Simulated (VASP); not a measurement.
**Cs3Bi2Br9: relaxation of cell and atoms with LDA**

Cs3Bi2Br9:

```
Cs Bi Br
1.0
     7.69136    0.00000    0.00000
    -3.84568    6.66091    0.00000
     0.00000    0.00000    9.59122
Cs Bi Br
3 2 9
Direct
  0.66667 0.33333 0.66333
  0.33333 0.66667 0.33667
  0.00000 0.00000 0.00000
  0.66667 0.33333 0.19592
  0.33333 0.66667 0.80408
  0.50000 0.50000 0.00000
  0.50000 0.00000 0.00000
  0.00000 0.50000 0.00000
  0.31958 0.15979 0.34443
  0.84021 0.15979 0.34443
  0.84021 0.68042 0.34443
  0.15979 0.31958 0.65557
  0.15979 0.84021 0.65557
  0.68042 0.84021 0.65557
```

* Program: VASP 6.6.1
* Task: relaxation of cell and atoms
* Functional: LDA
* Potentials or basis: VASP PAW LDA potentials, release 64 (Cs_sv, Bi_d, Br)
* Cutoff: 600 eV
* k mesh: 6 × 6 × 3
* Occupations: gaussian, width 0.03 eV
* Spin: no spin polarisation
* Further INCAR settings: ALGO = Normal; EDIFF = 1e-07; IBRION = 2; EDIFFG = -0.005; NSW = 90; ISIF = 3

```
Relaxed volume                         : 35.09 Å³/atom
Relaxed cell                           : a = 7.690 Å, b = 7.690 Å, c = 9.591 Å, α = 90.00°, β = 90.00°, γ = 120.00°
Space group after relaxing (to 0.05 Å) : P-3m1 (No. 164)
Energy gained by relaxing              : 0.0 meV/atom
Ionic steps                            : 10
Pressure after relaxing                : 0.0 GPa
Band gap on the k mesh                 : 2.16 eV, indirect (least direct gap 2.22 eV)
```

The path:
```tsv
step	energy change (eV)	largest force (eV/Å)	pressure (GPa)	volume (Å³)
1	0.0000	0.0084	-0.01	491.37
2	0.0000	0.0074	0.00	491.16
3	0.0000	0.0075	0.00	491.17
4	0.0000	0.0069	0.00	491.18
5	0.0000	0.0060	0.00	491.22
6	-0.0001	0.0082	0.00	491.30
7	-0.0001	0.0154	-0.01	491.45
8	-0.0001	0.0128	-0.01	491.38
9	-0.0001	0.0095	0.00	491.35
10	-0.0001	0.0014	0.00	491.25
```

Final structure:
```xyz
14
Lattice="7.6904 0.0000 0.0000 -3.8452 6.6601 0.0000 0.0000 0.0000 9.5912" Properties=species:S:1:pos:R:3 pbc="T T T"
Cs    3.8452    2.2200    6.3517
Cs    0.0000    4.4401    3.2395
Cs   -3.8452    6.6601    0.0000
Bi    3.8452    2.2200    1.8776
Bi    0.0000    4.4401    7.7137
Br    1.9226    3.3300    0.0000
Br    0.0000    6.6601    0.0000
Br   -1.9226    3.3300    0.0000
Br    1.8424    1.0637    3.3008
Br    5.8480    1.0637    3.3008
Br    3.8452    4.5327    3.3008
Br    0.0000    2.1274    6.2904
Br   -2.0028    5.5964    6.2904
Br    2.0028    5.5964    6.2904
```

Levels at points of the mesh, in eV from the valence-band top:
```csv
k point,band 58,band 59,band 60,band 61,band 62,band 63
"(0.00, 0.00, 0.00)",-0.69,-0.61,-0.06,2.16,3.15,3.15
"(0.50, 0.00, 0.00)",-0.61,-0.53,-0.30,2.99,3.06,3.11
```

Run time: 22 min on 4 MPI ranks on Intel(R) Xeon(R) Platinum 8488C (Sapphire Rapids), on a shared host, peak memory 0.98 GiB a rank.

Caveat: spin-orbit coupling is left out, which as a rule narrows the gap of such compounds by several tenths of an eV; an odd mesh through Γ misses points on the zone boundary, where band edges often lie.
